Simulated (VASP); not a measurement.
# YAu (Pm-3m) in VASP: a series of runs

The runs below take YAu through single point, with r2SCAN.

All numbers are computed with VASP 6.6.1; they aren't measurements. Logs are shortened: lines on timing, memory, paths and dates and some standing lists are left out, and cuts for length are marked.

## Step 1: The cell of the first run

The structure is cubic, space group Pm-3m (No. 221). Conventional cell: a = 3.512 Å, b = 3.512 Å, c = 3.512 Å, α = 90.00°, β = 90.00°, γ = 90.00°. Within 4.0 Å of Y (site symmetry m-3m) lie 8 Au at 3.04 Å and 6 Y at 3.51 Å. Within 4.0 Å of Au (site symmetry m-3m) lie 8 Y at 3.04 Å and 6 Au at 3.51 Å.

## Step 2: Single point, r2SCAN (volume scaled by 0.94)

The input, POSCAR:

```
YAu
1.0
    3.5117717099      0.0000000000      0.0000000000
    0.0000000000      3.5117717099      0.0000000000
    0.0000000000      0.0000000000      3.5117717099
Y Au
1 1
Direct
    0.5000000000      0.5000000000      0.5000000000
    0.0000000000      0.0000000000      0.0000000000
```

The input, INCAR.step1:

```
SYSTEM = YAu
  PREC = Accurate
  ENCUT = 520
  ISMEAR = 0
  SIGMA = 0.1
  LREAL = .False.
  LASPH = .True.
  NELM = 60
  NBANDS = 18
  GGA = PE
  ALGO = Normal
  EDIFF = 1E-4
  LWAVE = .True.
  LCHARG = .False.
```

The input, INCAR.step2:

```
SYSTEM = YAu
  PREC = Accurate
  ENCUT = 520
  EDIFF = 1E-7
  ISMEAR = 0
  SIGMA = 0.1
  LREAL = .False.
  LASPH = .True.
  NELM = 60
  ALGO = Normal
  ISIF = 2
  LWAVE = .False.
  LCHARG = .False.
  METAGGA = R2SCAN
  LMIXTAU = .True.
  NBANDS = 18
  ISTART = 1
```

The input, KPOINTS:

```
regular mesh
0
Gamma
  12 12 12
  0 0 0
```

Potentials or basis: VASP PAW PBE potentials, release 64 (Y_sv, Au).

On the command line:

```sh
> cat potpaw_PBE.64/Y_sv/POTCAR potpaw_PBE.64/Au/POTCAR > POTCAR
> cp INCAR.step1 INCAR
> mpirun -np 1 vasp_std > vasp.out
> cp INCAR.step2 INCAR
> mpirun -np 1 vasp_std > vasp.out
```

OUTCAR:

```text
SYSTEM = YAu
   PREC = Accurate
   ENCUT = 520
   EDIFF = 1E-7
   ISMEAR = 0
   LREAL = .False.
   LASPH = .True.
   NELM = 60
   ISIF = 2
   METAGGA = R2SCAN
   ISTART = 1

 ion  position               nearest neighbor table
   1  0.500  0.500  0.500-   2 3.04   2 3.04   2 3.04   2 3.04   2 3.04   2 3.04   2 3.04   2 3.04

   2  0.000  0.000  0.000-   1 3.04   1 3.04   1 3.04   1 3.04   1 3.04   1 3.04   1 3.04   1 3.04

  LATTYP: Found a simple cubic cell.
 ALAT       =     3.5117717099

  Lattice vectors:

 A1 = (   3.5117717099,   0.0000000000,   0.0000000000)
 A2 = (   0.0000000000,   3.5117717099,   0.0000000000)
 A3 = (   0.0000000000,   0.0000000000,   3.5117717099)

Analysis of symmetry for initial positions (statically):
=====================================================================
 Subroutine PRICEL returns:
 Original cell was already a primitive cell.

 Routine SETGRP: Setting up the symmetry group for a
 simple cubic supercell.

 Subroutine GETGRP returns: Found 48 space group operations
 (whereof 48 operations were pure point group operations)
 out of a pool of 48 trial point group operations.

The static configuration has the point symmetry O_h .

Analysis of symmetry for dynamics (positions and initial velocities):
=====================================================================
 Subroutine PRICEL returns:
 Original cell was already a primitive cell.

 Routine SETGRP: Setting up the symmetry group for a
 simple cubic supercell.

 Subroutine GETGRP returns: Found 48 space group operations
 (whereof 48 operations were pure point group operations)
 out of a pool of 48 trial point group operations.

The dynamic configuration has the point symmetry O_h .

 Subroutine INISYM returns: Found 48 space group operations
 (whereof 48 operations are pure point group operations),
 and found     1 'primitive' translations

----------------------------------------------------------------------------------------

                                     Primitive cell

  volume of cell :      43.3091

  direct lattice vectors                    reciprocal lattice vectors
     3.511771710  0.000000000  0.000000000     0.284756551  0.000000000  0.000000000
     0.000000000  3.511771710  0.000000000     0.000000000  0.284756551  0.000000000
     0.000000000  0.000000000  3.511771710     0.000000000  0.000000000  0.284756551

  length of vectors
     3.511771710  3.511771710  3.511771710     0.284756551  0.284756551  0.284756551

  position of ions in fractional coordinates (direct lattice)
     0.500000000  0.500000000  0.500000000
     0.000000000  0.000000000  0.000000000

  ion indices of the primitive-cell ions
   primitive index   ion index
                 1           1
                 2           2

----------------------------------------------------------------------------------------

 KPOINTS: regular mesh

Automatic generation of k-mesh.
 Grid dimensions read from file:
 generate k-points for:   12   12   12

 Generating k-lattice:

  Cartesian coordinates                     Fractional coordinates (reciprocal lattice)
     0.023729713  0.000000000  0.000000000     0.083333333  0.000000000  0.000000000
     0.000000000  0.023729713  0.000000000     0.000000000  0.083333333  0.000000000
     0.000000000  0.000000000  0.023729713     0.000000000  0.000000000  0.083333333

  Length of vectors
     0.023729713  0.023729713  0.023729713

  Shift w.r.t. Gamma in fractional coordinates (k-lattice)
     0.000000000  0.000000000  0.000000000

 Subroutine IBZKPT returns following result:
 ===========================================

 Found     84 irreducible k-points:

 Following reciprocal coordinates:
            Coordinates               Weight
  0.000000  0.000000  0.000000      1.000000
  0.083333  0.000000  0.000000      6.000000
  0.166667  0.000000  0.000000      6.000000
  0.250000  0.000000  0.000000      6.000000
  0.333333  0.000000  0.000000      6.000000
  0.416667  0.000000  0.000000      6.000000
[... 16 lines left out ...]
  0.333333  0.333333  0.000000     12.000000
  0.416667  0.333333  0.000000     24.000000
 [... further k-points ...]
   k-points           NKPTS =     84   k-points in BZ     NKDIM =     84   number of bands    NBANDS=     18
   number of dos      NEDOS =    301   number of ions     NIONS =      2
   total plane-waves  NPLWV =  21952
   dimension x,y,z NGX =    28 NGY =   28 NGZ =   28
   dimension x,y,z NGXF=    56 NGYF=   56 NGZF=   56
   ions per type =               1   1
   NGX,Y,Z   is equivalent  to a cutoff of  13.26, 13.26, 13.26 a.u.
   NGXF,Y,Z  is equivalent  to a cutoff of  26.51, 26.51, 26.51 a.u.
 SYSTEM =  YAu
   PREC   = accura    normal or accurate (medium, high low for compatibility)
   ISTART =      1    job   : 0-new  1-cont  2-samecut
   ICHARG =      0    charge: 1-file 2-atom 10-const
   ISPIN  =      1    spin polarized calculation?
   LNONCOLLINEAR =      F non collinear calculations
   LSORBIT =      F    spin-orbit coupling
   LASPH  =      T    aspherical Exc in radial PAW
   ENCUT  =  520.0 eV  38.22 Ry    6.18 a.u.   6.53  6.53  6.53*2*pi/ulx,y,z
   NELM   =     60;   NELMIN=  2; NELMDL=  0     # of ELM steps
   EDIFF  = 0.1E-06   stopping-criterion for ELM
   LREAL  =      F    real-space projection
   EDIFFG = 0.1E-05   stopping-criterion for IOM
   NSW    =      0    number of steps for IOM
   IBRION =     -1    ionic relax: 0-MD 1-quasi-New 2-CG
   NFREE  =      0    steps in history (QN), initial steepest desc. (CG)
   ISIF   =      2    stress and relaxation
   ISYM   =      2    0-nonsym 1-usesym 2-fastsym
   POTIM  = 0.5000    time-step for ionic-motion
   TEBEG  =    0.0;   TEEND  =   0.0 temperature during run
   PSTRESS=    0.0 pullay stress
   NELECT =      22.0000    total number of electrons
   NUPDOWN=      -1.0000    fix difference up-down
   EMIN   =  10.00;   EMAX   =-10.00  energy-range for DOS
   EFERMI =   0.00;   METHOD = LEGACY
   ISMEAR =     0;   SIGMA  =   0.10  broadening in eV -4-tet -1-fermi 0-gaus
   EFERMI_NEDOS =   21; number of points for ismear=-14 and -15
   IALGO  =     38    algorithm
   IMIX   =      4    mixing-type and parameters
     AMIX     =   0.40;   BMIX     =  1.00
     AMIX_MAG =   1.60;   BMIX_MAG =  1.00
  volume/ion in A,a.u.               =      21.65       146.13
  Fermi-wavevector in a.u.,A,eV,Ry     =   1.306239  2.468435 23.215096  1.706261
  Thomas-Fermi vector in A             =   2.437055
   LORBIT       =      0    0 simple, 1 ext, 2 COOP (PROOUT), +10 PAW based schemes
   METAGGA = R2SCAN    functional components
   LHFCALC =     F    Hartree Fock is set to
   AEXX    =    0.0000 exact exchange contribution
   IVDW    =     0    specifies the selected vdW correction
   LEPSILON=     F    determine dielectric tensor
   LRPA    =     F    only Hartree local field effects (RPA)
 non-spin polarized calculation
 Gauss-broadening in eV      SIGMA  =   0.10
  energy-cutoff  :      520.00
  volume of cell :       43.31
 maximum number of plane-waves:      1189
 NGX is ok and might be reduce to    28
   NGX = 13   NGY = 13   NGZ = 13

 number of electron      22.0000006 magnetization

 Free energy of the ion-electron system (eV)
  ---------------------------------------------------
  ext. energy  EPLUGINS =         0.00000000
  ---------------------------------------------------
  free energy    TOTEN  =       -72.71492468 eV

  energy without entropy =      -72.71255643  energy(sigma->0) =      -72.71374056

 E-fermi :   6.8318     XC(G=0): -12.0878

 val. band max:        6.7707178107   @ k =   0.5000   0.5000   0.5000
 cond. band min:       6.9014343760   @ k =   0.4167   0.4167   0.0833
 fundamental gap:      0.1307165653
 Fermi energy:         6.8318480119

 k-point     1 :       0.0000    0.0000    0.0000
  band No.  band energies     occupation
      1     -37.7636      2.00000
      2     -16.9485      2.00000
      3     -16.9485      2.00000
      4     -16.9485      2.00000
      5      -1.4027      2.00000
      6       0.5125      2.00000
[... 10 lines left out ...]
     17      12.8488      0.00000
     18      12.8488      0.00000

 k-point     2 :       0.0833    0.0000    0.0000
  band No.  band energies     occupation
      1     -37.7615      2.00000
      2     -16.9780      2.00000
      3     -16.9468      2.00000
      4     -16.9468      2.00000
      5      -1.2786      2.00000
      6       0.5407      2.00000
[... 10 lines left out ...]
     17      13.6518      0.00000
     18      13.6518      0.00000

 k-point     3 :       0.1667    0.0000    0.0000
  band No.  band energies     occupation
      1     -37.7557      2.00000
      2     -17.0576      2.00000
      3     -16.9420      2.00000
      4     -16.9420      2.00000
      5      -0.9207      2.00000
      6       0.6200      2.00000
[... 10 lines left out ...]
     17      14.9236      0.00000
     18      14.9236      0.00000

 k-point     4 :       0.2500    0.0000    0.0000
  band No.  band energies     occupation
      1     -37.7477      2.00000
      2     -17.1642      2.00000
      3     -16.9354      2.00000
      4     -16.9354      2.00000
      5      -0.3820      2.00000
      6       0.7337      2.00000
[... 10 lines left out ...]
     17      16.3110      0.00000
     18      16.3110      0.00000

 k-point     5 :       0.3333    0.0000    0.0000
  band No.  band energies     occupation
      1     -37.7398      2.00000
      2     -17.2685      2.00000
      3     -16.9288      2.00000
      4     -16.9288      2.00000
      5       0.2041      2.00000
      6       0.8548      2.00000
[... 10 lines left out ...]
     17      17.7748      0.00000
     18      17.7748      0.00000

 k-point     6 :       0.4167    0.0000    0.0000
  band No.  band energies     occupation
      1     -37.7339      2.00000
      2     -17.3433      2.00000
      3     -16.9240      2.00000
      4     -16.9240      2.00000
      5       0.6130      2.00000
      6       0.9489      2.00000
[... 10 lines left out ...]
     17      18.5612      0.00000
     18      18.6886      0.00000

 k-point     7 :       0.5000    0.0000    0.0000
  band No.  band energies     occupation
      1     -37.7318      2.00000
      2     -17.3705      2.00000
      3     -16.9222      2.00000
      4     -16.9222      2.00000
      5       0.7446      2.00000
      6       0.9846      2.00000
[... 10 lines left out ...]
     17      18.1903      0.00000
     18      18.4931      0.00000

 k-point     8 :       0.0833    0.0833    0.0000
  band No.  band energies     occupation
      1     -37.7594      2.00000
      2     -16.9801      2.00000
      3     -16.9718      2.00000
      4     -16.9449      2.00000
      5      -1.1580      2.00000
      6       0.5863      2.00000
[... 10 lines left out ...]
     17      13.4815      0.00000
     18      14.1401      0.00000
[... 229 lines left out ...]
     17      14.2665      0.00000
     18      17.3695      0.00000

 k-point    20 :       0.3333    0.2500    0.0000
  band No.  band energies     occupation
      1     -37.7253      2.00000
      2     -17.2332      2.00000
      3     -17.1185      2.00000
      4     -16.9083      2.00000
      5       0.3919      2.00000
      6       1.0539      2.00000
[... 10 lines left out ...]
     17      14.7089      0.00000
     18      17.9213      0.00000

 k-point    21 :       0.4167    0.2500    0.0000
  band No.  band energies     occupation
      1     -37.7198      2.00000
      2     -17.3016      2.00000
      3     -17.1090      2.00000
      4     -16.9016      2.00000
      5       0.5125      2.00000
      6       1.0208      2.00000
[... 10 lines left out ...]
     17      15.3478      0.00000
     18      17.1886      0.00000

 k-point    22 :       0.5000    0.2500    0.0000
  band No.  band energies     occupation
      1     -37.7178      2.00000
      2     -17.3266      2.00000
      3     -17.1054      2.00000
      4     -16.8992      2.00000
      5       0.5567      2.00000
      6       0.9953      2.00000
[... 10 lines left out ...]
     17      15.8100      0.00000
     18      16.6761      0.00000

 k-point    23 :       0.3333    0.3333    0.0000
  band No.  band energies     occupation
      1     -37.7181      2.00000
      2     -17.2248      2.00000
      3     -17.2014      2.00000
      4     -16.8980      2.00000
      5       0.3988      2.00000
      6       0.9308      2.00000
[... 10 lines left out ...]
     17      14.5769      0.00000
     18      17.0960      0.00000

 k-point    24 :       0.4167    0.3333    0.0000
  band No.  band energies     occupation
      1     -37.7128      2.00000
      2     -17.2807      2.00000
      3     -17.1990      2.00000
      4     -16.8904      2.00000
      5       0.4030      2.00000
      6       0.8121      2.00000
[... 10 lines left out ...]
     17      14.8547      0.00000
     18      16.4134      0.00000

 [... further k-points ...]
[... 5 lines left out ...]
  --------------------------------------------------------------------------------------
  -------------------------------------------------------------------------------------
  Total        1.8196821      1.8196821      1.8196821     -0.0000000      0.0000000      0.0000000
  in kB       67.3173927     67.3173927     67.3173927     -0.0000000      0.0000000      0.0000000
  external PRESSURE =      67.3173927 kB  Pullay stress =       0.0000000 kB

 VOLUME and BASIS-vectors are now :
 -----------------------------------------------------------------------------
  energy-cutoff  :      520.00
  volume of cell :       43.31
      direct lattice vectors                 reciprocal lattice vectors
     3.511771710  0.000000000  0.000000000     0.284756551  0.000000000  0.000000000
     0.000000000  3.511771710  0.000000000     0.000000000  0.284756551  0.000000000
     0.000000000  0.000000000  3.511771710     0.000000000  0.000000000  0.284756551

 POSITION                                       TOTAL-FORCE (eV/Angst)
 -----------------------------------------------------------------------------------
      1.75589      1.75589      1.75589         0.000000      0.000000      0.000000
      0.00000      0.00000      0.00000         0.000000      0.000000      0.000000
 -----------------------------------------------------------------------------------
    total drift:                                0.000000      0.000000      0.000000

  FREE ENERGIE OF THE ION-ELECTRON SYSTEM (eV)
  ---------------------------------------------------
  free  energy   TOTEN  =       -72.7149246840 eV

  energy  without entropy=      -72.7125564292  energy(sigma->0) =      -72.71374056
```

Run time: 3.5 min. Hardware: 1 thread of AMD EPYC 7R43 (Zen 3), shared host; peak memory 0.2 GiB.

Results:

```
Free energy            : -72.7149 eV
Pressure               : 6.7 GPa
Band gap on the k mesh : zero (band 11 reaches 7.97 eV, above the bottom of band 12 at 4.76 eV)
```

Caveat: the PAW data sets were made with another functional, which shifts forces and pressure a little; spin-orbit coupling is left out, which moves the levels of the heavy elements.

## Step 3: Single point, r2SCAN (volume scaled by 1.06)

The input, POSCAR:

```
YAu
1.0
    3.6552656607      0.0000000000      0.0000000000
    0.0000000000      3.6552656607      0.0000000000
    0.0000000000      0.0000000000      3.6552656607
Y Au
1 1
Direct
    0.5000000000      0.5000000000      0.5000000000
    0.0000000000      0.0000000000      0.0000000000
```

The input, INCAR.step1:

```
SYSTEM = YAu
PREC = Accurate
ENCUT = 520
ISMEAR = 0
SIGMA = 0.1
LREAL = .False.
LASPH = .True.
NELM = 80
NBANDS = 18
GGA = PE
ALGO = Normal
EDIFF = 1E-4
LWAVE = .True.
LCHARG = .False.
```

The input, INCAR.step2:

```
SYSTEM = YAu
PREC = Accurate
ENCUT = 520
EDIFF = 1E-6
ISMEAR = 0
SIGMA = 0.1
LREAL = .False.
LASPH = .True.
NELM = 80
ALGO = Normal
ISIF = 2
LWAVE = .False.
LCHARG = .False.
METAGGA = R2SCAN
LMIXTAU = .True.
NBANDS = 18
ISTART = 1
```

KPOINTS is that of step 2.

Potentials or basis: VASP PAW PBE potentials, release 64 (Y_sv, Au).

On the command line:

```sh
> cat potpaw_PBE.64/Y_sv/POTCAR potpaw_PBE.64/Au/POTCAR > POTCAR
> cp INCAR.step1 INCAR
> mpirun -np 1 vasp_std > vasp.out
> cp INCAR.step2 INCAR
> mpirun -np 1 vasp_std > vasp.out
```

Wall time 4.5 min (1 thread of AMD EPYC 7R43 (Zen 3), shared host); peak memory 0.21 GiB.

It converged, with:

```yaml
Free_energy: -72.7253 eV
Pressure: -4.9 GPa
Band_gap_on_the_k_mesh: zero (band 11 reaches 6.74 eV, above the bottom of band 12 at 4.02 eV)
```

Levels at points of the mesh, in eV from the Fermi level:
```csv
k point,band 8,band 9,band 10,band 11,band 12,band 13,band 14,band 15
"(0.00, 0.00, 0.00)",-4.51,-4.51,-4.51,1.06,1.06,4.35,4.35,4.35
"(0.50, 0.00, 0.00)",-4.69,-4.37,-3.22,-3.19,0.33,1.47,1.47,3.91
"(0.50, 0.50, 0.00)",-5.00,-3.87,-2.90,0.03,0.03,1.53,3.64,3.64
"(0.50, 0.50, 0.50)",-3.84,-3.84,-1.65,-1.65,-1.65,-0.27,5.24,5.24
```

Caveat: the PAW data sets were made with another functional, which shifts forces and pressure a little; spin-orbit coupling is left out, which moves the levels of the heavy elements.
